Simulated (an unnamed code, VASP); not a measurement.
# SnSe in two plane-wave programs, part 2 of 2

One calculation is typed for both programs; each brings its own data sets and cutoff. How far apart do they land? The cell is taken from a series of VASP runs on this material, whose earlier steps may have relaxed, scaled or displaced it; both programs get it as it stands.

VASP 6.6.1 and the unnamed code.

So far. Step 4 (Side by side): The walks stopped with 0.00 GPa left in the unnamed code and 0.03 GPa in VASP; each walk ends within a tolerance, so the volume difference is uncertain by about these residues over the bulk modulus, most in soft cells.

### 5. VASP: band structure, PBE0

Level of this step: PBE0; plane waves and PAW (Sn_d, Se) (VASP).

The same path points are solved in both programs, so levels can be compared one by one. The cell compared in this pair holds 54.54 Å³, against 50.95 Å³ for the pair before.

The run reads the wave functions of an earlier VASP run, which isn't shown here.

INCAR reads:

```
SYSTEM = SnSe
PREC = Accurate
ENCUT = 357
EDIFF = 1E-06
NELM = 100
ISMEAR = 0
SIGMA = 0.03
LREAL = .FALSE.
ALGO = Normal
LHFCALC = .TRUE.
AEXX = 0.25
GGA = PE
LASPH = .TRUE.
NBANDS = 16
PRECFOCK = Fast
HFRCUT = -1
LORBIT = 11
LWAVE = .FALSE.
LCHARG = .FALSE.
KPAR = 4
```

POSCAR reads:

```
SnSe
1.0
    0.0000000000      3.0100000000      3.0100000000
    3.0100000000      0.0000000000      3.0100000000
    3.0100000000      3.0100000000      0.0000000000
Sn Se
1 1
Direct
    0.0000000000      0.0000000000      0.0000000000
    0.5000000000      0.5000000000      0.5000000000
```

KPOINTS reads:

```
Automatic mesh
0
Gamma
4 4 4
0 0 0
```

KPOINTS_OPT reads:

```
Line mode
10
Line-mode
Reciprocal
  0.00000000   0.00000000   0.00000000 GAMMA
  0.50000000   0.00000000   0.50000000 X

  0.50000000   0.00000000   0.50000000 X
  0.50000000   0.25000000   0.75000000 W

  0.50000000   0.25000000   0.75000000 W
  0.37500000   0.37500000   0.75000000 K

  0.37500000   0.37500000   0.75000000 K
  0.00000000   0.00000000   0.00000000 GAMMA

  0.00000000   0.00000000   0.00000000 GAMMA
  0.50000000   0.50000000   0.50000000 L

  0.50000000   0.50000000   0.50000000 L
  0.62500000   0.25000000   0.62500000 U

  0.62500000   0.25000000   0.62500000 U
  0.50000000   0.25000000   0.75000000 W

  0.50000000   0.25000000   0.75000000 W
  0.50000000   0.50000000   0.50000000 L

  0.50000000   0.50000000   0.50000000 L
  0.37500000   0.37500000   0.75000000 K

  0.62500000   0.25000000   0.62500000 U
  0.50000000   0.00000000   0.50000000 X
```

The projector-augmented-wave data sets are Sn_d and Se (PBE family, release 64).

The run is started by

```sh
$ mpirun -np 4 vasp_std
```

Numbers of over 12 decimals in the logs are rounded to 6 here.

The log of the run:

```text
[banner, memory and clock lines left out]
running    4 mpi-ranks, on    1 nodes
[...]
LDA part: xc-table for (Slater+PW92), standard interpolation
 found WAVECAR, reading the header
 POSCAR, INCAR and KPOINTS ok, starting setup
[...]
HFRCUT set to (new)   9.410375
 reading WAVECAR
 the WAVECAR file was read successfully
 initial charge from wavefunction
 entering main loop
       N       E                     dE             d eps       ncg     rms          rms(c)
DAV:   1    -0.107510128367E+02   -0.10751E+02   -0.10744E+00   312   0.125E+01    0.161E+00
DAV:   2    -0.107626935991E+02   -0.11681E-01   -0.67295E-02   296   0.158E+00    0.104E+00
DAV:   3    -0.107580190744E+02    0.46745E-02   -0.50890E-03   368   0.771E-01    0.630E-01
DAV:   4    -0.107568826163E+02    0.11365E-02   -0.21997E-03   312   0.396E-01    0.366E-01
[...]
DAV:   9    -0.107565651336E+02    0.32037E-05   -0.22000E-06   296   0.986E-03    0.174E-02
DAV:  10    -0.107565641320E+02    0.10015E-05   -0.64569E-07   176   0.594E-03    0.102E-02
DAV:  11    -0.107565639054E+02    0.22661E-06   -0.36629E-07   144   0.428E-03
   1 F= -.10756564E+02 E0= -.10756564E+02  d E =-.769349E-17
 Start KPOINTS_OPT (optional k-point list driver)
k-point batch [1-8\100]
       N       E                     dE             ncg
DAV:   1    -0.373665639800E+03   -0.19335E+04      288
DAV:   2    -0.149901394207E+04   -0.11253E+04      272
DAV:   3    -0.160331470058E+04   -0.10430E+03      336
DAV:   4    -0.160671591593E+04   -0.34012E+01      320
DAV:   5    -0.160680342802E+04   -0.87512E-01      392
DAV:   6    -0.160680559690E+04   -0.21689E-02      336
DAV:   7    -0.160680562025E+04   -0.23348E-04      368
DAV:   8    -0.160680562048E+04   -0.23207E-06      248
[...]
k-point batch [97-100\100]
       N       E                     dE             ncg
DAV:   1     0.202134469211E+04   -0.26231E+04      128
DAV:   2     0.147368077636E+04   -0.54766E+03      136
DAV:   3     0.142650820554E+04   -0.47173E+02      152
DAV:   4     0.142515118215E+04   -0.13570E+01      184
DAV:   5     0.142511511817E+04   -0.36064E-01      192
DAV:   6     0.142511279226E+04   -0.23259E-02      208
DAV:   7     0.142511277122E+04   -0.21045E-04      168
DAV:   8     0.142511277100E+04   -0.21799E-06      144
```

Hardware: 4 MPI ranks of Intel Xeon 6975P-C (Granite Rapids), shared host.

From OUTCAR (step 5):

```text
 POSITION                                       TOTAL-FORCE (eV/Angst)
 -----------------------------------------------------------------------------------
      0.00000      0.00000      0.00000        -0.000000      0.000000      0.000000
      3.01000      3.01000      3.01000         0.000000      0.000000     -0.000000
 -----------------------------------------------------------------------------------
    total drift:                               -0.000000      0.000000     -0.000001

  FREE ENERGIE OF THE ION-ELECTRON SYSTEM (eV)
  ---------------------------------------------------
  free  energy   TOTEN  =       -10.7565639054 eV

  energy  without entropy=      -10.7565639054  energy(sigma->0) =      -10.75656391

[... 3 further parts left out ...]
[key lines of the parts left out:]
E-fermi :   5.5392
```

The k-mesh is coarse for unscreened exact exchange, which converges slowly with it.

### 6. The unnamed code: band structure, PBE0

The same cell, functional, mesh and smearing now go to the unnamed code, which takes its cutoff from its data sets.

The cell is taken from a series of VASP runs on this material, whose earlier steps may have relaxed, scaled or displaced it; both programs get it as it stands.

input.yaml reads:

```yaml
crystal:
  lattice:
    - [0.0, 3.01, 3.01]
    - [3.01, 0.0, 3.01]
    - [3.01, 3.01, 0.0]
  atoms:
    - { symbol: Sn, position: [0.0, 0.0, 0.0] }
    - { symbol: Se, position: [0.5, 0.5, 0.5] }
hamiltonian:
  xc: pbe0
  pseudopotentials: { kind: paw }
kpoints:
  mp_grid: { grid: [4, 4, 4] }
  band_path:
    path:
      - [0.0, 0.0, 0.0]
      - [0.5, 0.0, 0.5]
      - [0.5, 0.22222, 0.72222]
      - [0.40278, 0.34722, 0.75]
      - [0.125, 0.125, 0.25]
      - [0.27778, 0.27778, 0.27778]
      - [0.55556, 0.38889, 0.55556]
      - [0.58333, 0.25, 0.66667]
      - [0.5, 0.30556, 0.69444]
      - [0.5, 0.47222, 0.52778]
      - [0.48611, 0.48611, 0.52778]
      - [0.625, 0.25, 0.625]
      - [0.5, 0.0, 0.5]
    npoints: 1
scf:
  occupations: { method: gaussian, width: 0.03 }
  n_extra_bands: 7
output:
  forces: true
  stress: true
  eigenvalues: true
```

The run is started by

```sh
$ dft run input.yaml --threads 4 --pin off --max-ram 9216MiB --backend cpu --events-out ev --progress --plain --runs-dir out
```

The log of the run:

```text
[...]
--- Band table (eV; the first three rows and the last of 8) ---
  k-point 0: bands = [... 11 lower, 3.0338, 5.9004, 5.9004, 5.9004, 14.2742, 14.2742, 14.2742, 15.6459, ... 3 higher]
  k-point 1: bands = [... 11 lower, 0.9904, 6.0095, 6.0095, 7.5492, 11.7309, 12.1069, 12.1069, 15.9418, ... 3 higher]
  k-point 2: bands = [... 11 lower, -0.5474, 6.1734, 6.1734, 8.8815, 9.8016, 10.7930, 10.7930, 18.1652, ... 3 higher]
  k-point 7: bands = [... 11 lower, 0.7962, 3.0800, 3.0800, 7.5784, 11.0802, 14.6196, 14.6196, 17.2491, ... 3 higher]
[key lines of the parts left out:]
Free energy (F): -11498.826703 eV
Fermi energy:    9.341529 eV
P = ⅓ Tr σ = -1.8023 GPa (-18.023 kbar)
```

Run time: 18 s. Hardware: 4 threads of Arm Neoverse V2, shared host; peak memory 0.84 GiB.

### 7. Side by side

What differs besides the data sets and the points named for the pairs above, as far as they apply: exact exchange at q = 0 is treated differently, which shows on coarse meshes; VASP keeps PBE cores, the unnamed code makes them for the functional; the cutoff is 420 eV in the unnamed code and 357 eV in VASP; VASP takes a coarser grid for exact exchange (PRECFOCK = Fast). Total energies have different zeros and are not compared.

Both answers:

```csv
quantity,unnamed code,VASP,difference
gap over the path points (eV),0.215,0.244,-0.029
```

Levels at points of the path, from each program's valence-band top (eV; 4 filled, then empty):

```csv
k (reciprocal lattice),unnamed code,VASP
0.000 0.000 0.000,-6.08 -3.21 -3.21 -3.21 5.16 5.16 5.16,-6.11 -3.21 -3.21 -3.21 5.20 5.20 5.20
0.500 0.000 0.500,-7.22 -6.89 -4.82 -4.82 3.47 6.29 6.29,-7.17 -6.87 -4.82 -4.82 3.48 6.30 6.30
0.500 0.222 0.722,-8.29 -6.19 -5.86 -1.69 2.15 5.22 5.78,-8.28 -6.17 -5.84 -1.68 2.16 5.23 5.79
0.403 0.347 0.750,-8.42 -6.38 -4.64 -3.04 3.50 4.56 6.15,-8.39 -6.37 -4.63 -3.03 3.49 4.56 6.16
0.125 0.125 0.250,-7.53 -3.85 -2.86 -1.62 2.63 3.02 4.69,-7.51 -3.84 -2.86 -1.61 2.63 3.04 4.70
0.278 0.278 0.278,-8.40 -3.08 -3.08 -1.34 2.30 2.74 2.74,-8.36 -3.08 -3.08 -1.33 2.28 2.75 2.75
0.556 0.389 0.556,-9.36 -4.53 -3.42 -1.55 1.64 2.50 4.21,-9.35 -4.52 -3.41 -1.54 1.64 2.51 4.21
0.583 0.250 0.667,-8.40 -6.36 -4.90 -2.74 3.19 4.69 6.11,-8.38 -6.34 -4.89 -2.73 3.19 4.69 6.12
0.500 0.306 0.694,-8.58 -5.80 -5.57 -1.52 1.81 5.25 5.47,-8.57 -5.78 -5.56 -1.52 1.83 5.25 5.48
0.500 0.472 0.528,-9.63 -3.15 -2.99 0.00 0.21 1.76 2.20,-9.63 -3.14 -2.97 0.00 0.24 1.78 2.22
```

Among the levels compared at these points, filled levels agree within 49 meV and empty ones within 34 meV.

### 8. Results

```json
{
 "difference in volume (relaxation of cell and atoms, LDA)": "-0.20 %",
 "difference in gap over the path points (band structure, PBE0)": "-0.029 eV"
}
```

What this shows: The difference in gap over the path points is -0.029 eV (band structure, PBE0), within the 0.08 eV picked in this series as the mark of a large difference. How closely two codes agree says nothing of how well the functional describes the real material.

[Lines on the potential files, build, host, timing and source positions are cut from VASP's logs without a mark.]

[Logs are printed without paths, hosts, clocks, repeated set-up lines and the standing remarks that a program may print on its own settings, such as how far it seeks lower states.]

[Hosts, paths, dates, database ids (printed as entryN), source tags and the programs' standing remarks are cut or masked in the printed files.]
